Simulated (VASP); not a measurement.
# Al2Zn (P-3m1) in VASP: single point with r2SCAN

Aim: the single point of Al2Zn with r2SCAN.

All numbers are computed with VASP 6.6.1; they aren't measurements. Logs are shortened: lines on timing, memory, paths and dates and some standing lists are left out, and cuts for length are marked.

## Step 1: The structure

It takes space group P-3m1 (No. 164, trigonal). Conventional cell: a = 2.801 Å, b = 2.801 Å, c = 6.822 Å, α = 90.00°, β = 90.00°, γ = 120.00°. Around Al (site symmetry 3m) lie 3 Zn at 2.78 Å and 9 Al at 2.80 to 2.81 Å. Around Zn (site symmetry -3m) lie 6 Al at 2.78 Å and 6 Zn at 2.80 Å.

The cell comes from a database or a generator and needn't be the stable form of this composition.

## Step 2: Single point, r2SCAN

POSCAR

```
Al2Zn
1.0
    2.8013130000      0.0000000000      0.0000000000
   -1.4006570000      2.4260080000      0.0000000000
    0.0000000000      0.0000000000      6.8219360000
Al Zn
2 1
Direct
    0.3333330000      0.6666670000      0.3315120000
    0.6666670000      0.3333330000      0.6684880000
    0.0000000000      0.0000000000      0.0000000000
```

INCAR.step1

```
ALGO = Normal
EDIFF = 1E-4
ENCUT = 520
GGA = PE
ISMEAR = 0
LASPH = True
LCHARG = False
LREAL = False
LWAVE = True
NBANDS = 16
NELM = 80
PREC = Accurate
SIGMA = 0.05
```

INCAR.step2

```
ALGO = Normal
EDIFF = 1E-7
ENCUT = 520
ISIF = 2
ISMEAR = 0
ISTART = 1
LASPH = True
LCHARG = False
LMIXTAU = True
LREAL = False
LWAVE = False
METAGGA = R2SCAN
NBANDS = 16
NELM = 80
PREC = Accurate
SIGMA = 0.05
```

KPOINTS

```
k-points
0
Gamma
  9 9 4
```

Potentials or basis: VASP PAW PBE potentials, release 64 (Al, Zn).

Run with:

```
> cat potpaw_PBE.64/Al/POTCAR potpaw_PBE.64/Zn/POTCAR > POTCAR
> cp INCAR.step1 INCAR
> mpirun -np 1 vasp_std > vasp.out
> cp INCAR.step2 INCAR
> mpirun -np 1 vasp_std > vasp.out
```

OUTCAR:

```text
EDIFF = 1E-7
   ENCUT = 520
   ISIF = 2
   ISMEAR = 0
   ISTART = 1
   LASPH = True
   LREAL = False
   METAGGA = R2SCAN
   NELM = 80
   PREC = Accurate

 ion  position               nearest neighbor table
   1  0.333  0.667  0.332-   3 2.78   3 2.78   3 2.78   2 2.81   2 2.81   2 2.81
   2  0.667  0.333  0.668-   3 2.78   3 2.78   3 2.78   1 2.81   1 2.81   1 2.81
   3  0.000  0.000  0.000-   1 2.78   2 2.78   1 2.78   2 2.78   1 2.78   2 2.78

  LATTYP: Found a hexagonal cell.
 ALAT       =     2.8013130000
 C/A-ratio  =     2.4352637495

  Lattice vectors:

 A1 = (   2.8013130000,   0.0000000000,   0.0000000000)
 A2 = (  -1.4006570000,   2.4260080000,   0.0000000000)
 A3 = (   0.0000000000,   0.0000000000,   6.8219360000)

Analysis of symmetry for initial positions (statically):
=====================================================================
 Subroutine PRICEL returns:
 Original cell was already a primitive cell.

 Routine SETGRP: Setting up the symmetry group for a
 hexagonal supercell.

 Subroutine GETGRP returns: Found 12 space group operations
 (whereof 12 operations were pure point group operations)
 out of a pool of 24 trial point group operations.

The static configuration has the point symmetry D_3d.

Analysis of symmetry for dynamics (positions and initial velocities):
=====================================================================
 Subroutine PRICEL returns:
 Original cell was already a primitive cell.

 Routine SETGRP: Setting up the symmetry group for a
 hexagonal supercell.

 Subroutine GETGRP returns: Found 12 space group operations
 (whereof 12 operations were pure point group operations)
 out of a pool of 24 trial point group operations.

The dynamic configuration has the point symmetry D_3d.

 Subroutine INISYM returns: Found 12 space group operations
 (whereof 12 operations are pure point group operations),
 and found     1 'primitive' translations

----------------------------------------------------------------------------------------

                                     Primitive cell

  volume of cell :      46.3619

  direct lattice vectors                    reciprocal lattice vectors
     2.801313000  0.000000000  0.000000000     0.356975461  0.206099971  0.000000000
    -1.400657000  2.426008000  0.000000000     0.000000000  0.412199795  0.000000000
     0.000000000  0.000000000  6.821936000     0.000000000  0.000000000  0.146585954

  length of vectors
     2.801313000  2.801313058  6.821936000     0.412199803  0.412199795  0.146585954

  position of ions in fractional coordinates (direct lattice)
     0.333333000  0.666667000  0.331512000
     0.666667000  0.333333000  0.668488000
     0.000000000  0.000000000  0.000000000

  ion indices of the primitive-cell ions
   primitive index   ion index
                 1           1
                 2           2
                 3           3

----------------------------------------------------------------------------------------

 KPOINTS: k-points

Automatic generation of k-mesh.
 Grid dimensions read from file:
 generate k-points for:    9    9    4

 Generating k-lattice:

  Cartesian coordinates                     Fractional coordinates (reciprocal lattice)
     0.039663940  0.022899997  0.000000000     0.111111111 -0.000000000  0.000000000
     0.000000000  0.045799977  0.000000000     0.000000000  0.111111111  0.000000000
     0.000000000  0.000000000  0.036646489     0.000000000  0.000000000  0.250000000

  Length of vectors
     0.045799978  0.045799977  0.036646489

  Shift w.r.t. Gamma in fractional coordinates (k-lattice)
     0.000000000  0.000000000  0.000000000

 Subroutine IBZKPT returns following result:
 ===========================================

 Found     43 irreducible k-points:

 Following reciprocal coordinates:
            Coordinates               Weight
  0.000000  0.000000  0.000000      1.000000
  0.111111  0.000000  0.000000      6.000000
  0.222222 -0.000000  0.000000      6.000000
  0.333333 -0.000000  0.000000      6.000000
  0.444444 -0.000000  0.000000      6.000000
  0.111111  0.111111  0.000000      6.000000
[... 16 lines left out ...]
  0.222222  0.111111  0.250000     12.000000
 -0.111111  0.333333  0.250000     12.000000
 [... further k-points ...]
   k-points           NKPTS =     43   k-points in BZ     NKDIM =     43   number of bands    NBANDS=     16
   number of dos      NEDOS =    301   number of ions     NIONS =      3
   total plane-waves  NPLWV =  31104
   dimension x,y,z NGX =    24 NGY =   24 NGZ =   54
   dimension x,y,z NGXF=    48 NGYF=   48 NGZF=  108
   ions per type =               2   1
   NGX,Y,Z   is equivalent  to a cutoff of  14.24, 14.24, 13.16 a.u.
   NGXF,Y,Z  is equivalent  to a cutoff of  28.49, 28.49, 26.32 a.u.
 SYSTEM =  unknown system
   PREC   = accura    normal or accurate (medium, high low for compatibility)
   ISTART =      1    job   : 0-new  1-cont  2-samecut
   ICHARG =      0    charge: 1-file 2-atom 10-const
   ISPIN  =      1    spin polarized calculation?
   LNONCOLLINEAR =      F non collinear calculations
   LSORBIT =      F    spin-orbit coupling
   LASPH  =      T    aspherical Exc in radial PAW
   ENCUT  =  520.0 eV  38.22 Ry    6.18 a.u.   5.21  5.21 12.68*2*pi/ulx,y,z
   NELM   =     80;   NELMIN=  2; NELMDL=  0     # of ELM steps
   EDIFF  = 0.1E-06   stopping-criterion for ELM
   LREAL  =      F    real-space projection
   EDIFFG = 0.1E-05   stopping-criterion for IOM
   NSW    =      0    number of steps for IOM
   IBRION =     -1    ionic relax: 0-MD 1-quasi-New 2-CG
   NFREE  =      0    steps in history (QN), initial steepest desc. (CG)
   ISIF   =      2    stress and relaxation
   ISYM   =      2    0-nonsym 1-usesym 2-fastsym
   POTIM  = 0.5000    time-step for ionic-motion
   TEBEG  =    0.0;   TEEND  =   0.0 temperature during run
   PSTRESS=    0.0 pullay stress
   NELECT =      18.0000    total number of electrons
   NUPDOWN=      -1.0000    fix difference up-down
   EMIN   =  10.00;   EMAX   =-10.00  energy-range for DOS
   EFERMI =   0.00;   METHOD = LEGACY
   ISMEAR =     0;   SIGMA  =   0.05  broadening in eV -4-tet -1-fermi 0-gaus
   EFERMI_NEDOS =   21; number of points for ismear=-14 and -15
   IALGO  =     38    algorithm
   IMIX   =      4    mixing-type and parameters
     AMIX     =   0.40;   BMIX     =  1.00
     AMIX_MAG =   1.60;   BMIX_MAG =  1.00
  volume/ion in A,a.u.               =      15.45       104.29
  Fermi-wavevector in a.u.,A,eV,Ry     =   1.194296  2.256891 19.406561  1.426342
  Thomas-Fermi vector in A             =   2.330289
   LORBIT       =      0    0 simple, 1 ext, 2 COOP (PROOUT), +10 PAW based schemes
   METAGGA = R2SCAN    functional components
   LHFCALC =     F    Hartree Fock is set to
   AEXX    =    0.0000 exact exchange contribution
   IVDW    =     0    specifies the selected vdW correction
   LEPSILON=     F    determine dielectric tensor
   LRPA    =     F    only Hartree local field effects (RPA)
 non-spin polarized calculation
 Gauss-broadening in eV      SIGMA  =   0.05
  energy-cutoff  :      520.00
  volume of cell :       46.36
 maximum number of plane-waves:      1262
 NGX is ok and might be reduce to    24
   NGX = 11   NGY = 11   NGZ = 25

 number of electron      18.0000000 magnetization

 Free energy of the ion-electron system (eV)
  ---------------------------------------------------
  ext. energy  EPLUGINS =         0.00000000
  ---------------------------------------------------
  free energy    TOTEN  =       -22.28112686 eV

  energy without entropy =      -22.27869537  energy(sigma->0) =      -22.27991112

 E-fermi :   6.7589     XC(G=0): -11.6419

 val. band max:        6.7408929773   @ k =   0.4444  -0.0000   0.0000
 cond. band min:       6.7627770704   @ k =   0.3333   0.2222   0.2500
 fundamental gap:      0.0218840932
 Fermi energy:         6.7588938792

 k-point     1 :       0.0000    0.0000    0.0000
  band No.  band energies     occupation
      1      -5.1036      2.00000
      2      -2.0174      2.00000
      3      -1.7635      2.00000
      4      -1.1170      2.00000
      5      -1.1168      2.00000
      6      -0.8522      2.00000
[... 8 lines left out ...]
     15      21.8696      0.00000
     16      22.0381      0.00000

 k-point     2 :       0.1111    0.0000    0.0000
  band No.  band energies     occupation
      1      -4.7740      2.00000
      2      -1.7930      2.00000
      3      -1.6144      2.00000
      4      -1.1482      2.00000
      5      -1.0520      2.00000
      6      -0.7981      2.00000
[... 8 lines left out ...]
     15      19.6361      0.00000
     16      19.9890      0.00000

 k-point     3 :       0.2222   -0.0000    0.0000
  band No.  band energies     occupation
      1      -3.8011      2.00000
      2      -1.5027      2.00000
      3      -1.4438      2.00000
      4      -1.1205      2.00000
      5      -0.8850      2.00000
      6      -0.8292      2.00000
[... 8 lines left out ...]
     15      17.4794      0.00000
     16      18.4789      0.00000

 k-point     4 :       0.3333   -0.0000    0.0000
  band No.  band energies     occupation
      1      -2.3040      2.00000
      2      -1.5347      2.00000
      3      -1.4481      2.00000
      4      -0.8702      2.00000
      5      -0.8431      2.00000
      6      -0.6810      2.00000
[... 8 lines left out ...]
     15      16.0834      0.00000
     16      17.4528      0.00000

 k-point     5 :       0.4444   -0.0000    0.0000
  band No.  band energies     occupation
      1      -1.6962      2.00000
      2      -1.5013      2.00000
      3      -1.1512      2.00000
      4      -0.8944      2.00000
      5      -0.5451      2.00000
      6       0.4394      2.00000
[... 8 lines left out ...]
     15      14.8223      0.00000
     16      16.3032      0.00000

 k-point     6 :       0.1111    0.1111    0.0000
  band No.  band energies     occupation
      1      -4.1220      2.00000
      2      -1.4897      2.00000
      3      -1.4833      2.00000
      4      -1.2090      2.00000
      5      -0.9237      2.00000
      6      -0.8277      2.00000
[... 8 lines left out ...]
     15      17.3596      0.00000
     16      17.5833      0.00000

 k-point     7 :       0.2222    0.1111    0.0000
  band No.  band energies     occupation
      1      -2.8644      2.00000
      2      -1.4684      2.00000
      3      -1.3733      2.00000
      4      -1.1167      2.00000
      5      -0.8835      2.00000
      6      -0.7204      2.00000
[... 8 lines left out ...]
     15      15.0326      0.00000
     16      15.7953      0.00000

 k-point     8 :       0.3333    0.1111    0.0000
  band No.  band energies     occupation
      1      -1.6212      2.00000
      2      -1.4597      2.00000
      3      -1.3119      2.00000
      4      -0.9353      2.00000
      5      -0.7955      2.00000
      6      -0.2264      2.00000
[... 8 lines left out ...]
     15      14.2130      0.00000
     16      14.7700      0.00000

 k-point     9 :       0.4444    0.1111    0.0000
  band No.  band energies     occupation
      1      -1.6119      2.00000
      2      -1.4640      2.00000
      3      -1.0766      2.00000
      4      -0.9550      2.00000
      5      -0.6480      2.00000
      6       1.8680      2.00000
[... 8 lines left out ...]
     15      14.3808      0.00000
     16      15.1465      0.00000
[... 172 lines left out ...]
 k-point    19 :       0.0000    0.3333    0.2500
  band No.  band energies     occupation
      1      -2.1783      2.00000
      2      -1.5410      2.00000
      3      -1.4100      2.00000
      4      -0.8702      2.00000
      5      -0.8644      2.00000
      6      -0.6810      2.00000
[... 8 lines left out ...]
     15      15.4751      0.00000
     16      16.3686      0.00000

 k-point    20 :       0.4444   -0.0000    0.2500
  band No.  band energies     occupation
      1      -1.6875      2.00000
      2      -1.5260      2.00000
      3      -1.1140      2.00000
      4      -0.8944      2.00000
      5      -0.5451      2.00000
      6       0.5819      2.00000
[... 8 lines left out ...]
     15      15.5672      0.00000
     16      15.7395      0.00000

 k-point    21 :       0.0000    0.4444    0.2500
  band No.  band energies     occupation
      1      -1.6980      2.00000
      2      -1.5142      2.00000
      3      -1.1104      2.00000
      4      -0.8944      2.00000
      5      -0.5451      2.00000
      6       0.5546      2.00000
[... 8 lines left out ...]
     15      15.0902      0.00000
     16      15.7377      0.00000

 k-point    22 :       0.1111    0.1111    0.2500
  band No.  band energies     occupation
      1      -3.9320      2.00000
      2      -2.2076      2.00000
      3      -1.3912      2.00000
      4      -1.2143      2.00000
      5      -0.9462      2.00000
      6      -0.8802      2.00000
[... 8 lines left out ...]
     15      18.4930      0.00000
     16      18.6439      0.00000

 k-point    23 :       0.2222    0.1111    0.2500
  band No.  band energies     occupation
      1      -2.6923      2.00000
      2      -1.5862      2.00000
      3      -1.3369      2.00000
      4      -1.1125      2.00000
      5      -0.8826      2.00000
      6      -0.7944      2.00000
[... 8 lines left out ...]
     15      14.8839      0.00000
     16      17.0378      0.00000

 k-point    24 :      -0.1111    0.3333    0.2500
  band No.  band energies     occupation
      1      -2.6979      2.00000
      2      -1.5225      2.00000
      3      -1.3837      2.00000
      4      -1.1194      2.00000
      5      -0.8876      2.00000
      6      -0.7949      2.00000
[... 8 lines left out ...]
     15      14.4850      0.00000
     16      17.0855      0.00000

 [... further k-points ...]
[... 5 lines left out ...]
  --------------------------------------------------------------------------------------
  -------------------------------------------------------------------------------------
  Total       -0.4307237     -0.4307236      0.8990467      0.0000001      0.0000000     -0.0000000
  in kB      -14.8849659    -14.8849631     31.0692902      0.0000031      0.0000000     -0.0000000
  external PRESSURE =       0.4331204 kB  Pullay stress =       0.0000000 kB

 VOLUME and BASIS-vectors are now :
 -----------------------------------------------------------------------------
  energy-cutoff  :      520.00
  volume of cell :       46.36
      direct lattice vectors                 reciprocal lattice vectors
     2.801313000  0.000000000  0.000000000     0.356975461  0.206099971  0.000000000
    -1.400657000  2.426008000  0.000000000     0.000000000  0.412199795  0.000000000
     0.000000000  0.000000000  6.821936000     0.000000000  0.000000000  0.146585954

 POSITION                                       TOTAL-FORCE (eV/Angst)
 -----------------------------------------------------------------------------------
     -0.00000      1.61734      2.26155         0.000000      0.000000     -0.240820
      1.40066      0.80867      4.56038        -0.000000     -0.000000      0.240820
      0.00000      0.00000      0.00000        -0.000000      0.000000      0.000000
 -----------------------------------------------------------------------------------
    total drift:                                0.000000      0.000000     -0.000000

  FREE ENERGIE OF THE ION-ELECTRON SYSTEM (eV)
  ---------------------------------------------------
  free  energy   TOTEN  =       -22.2811268626 eV

  energy  without entropy=      -22.2786953674  energy(sigma->0) =      -22.27991112
```

Wall time 88 s (1 thread of Intel Xeon Platinum 8488C (Sapphire Rapids), shared host); peak memory 0.19 GiB.

Results:

| Item | Value |
| --- | --- |
| Free energy | -22.2811 eV |
| Pressure | 0.0 GPa |
| Largest force | 0.241 eV/Å |
| Band gap on the k mesh | none (metal or under the smearing width) |

Forces on the atoms (eV/Å):
```
Al   0.000  0.000 -0.241
Al   0.000  0.000  0.241
Zn   0.000  0.000  0.000
```

Caveat: the PAW data sets were made with another functional, which shifts forces and pressure a little.
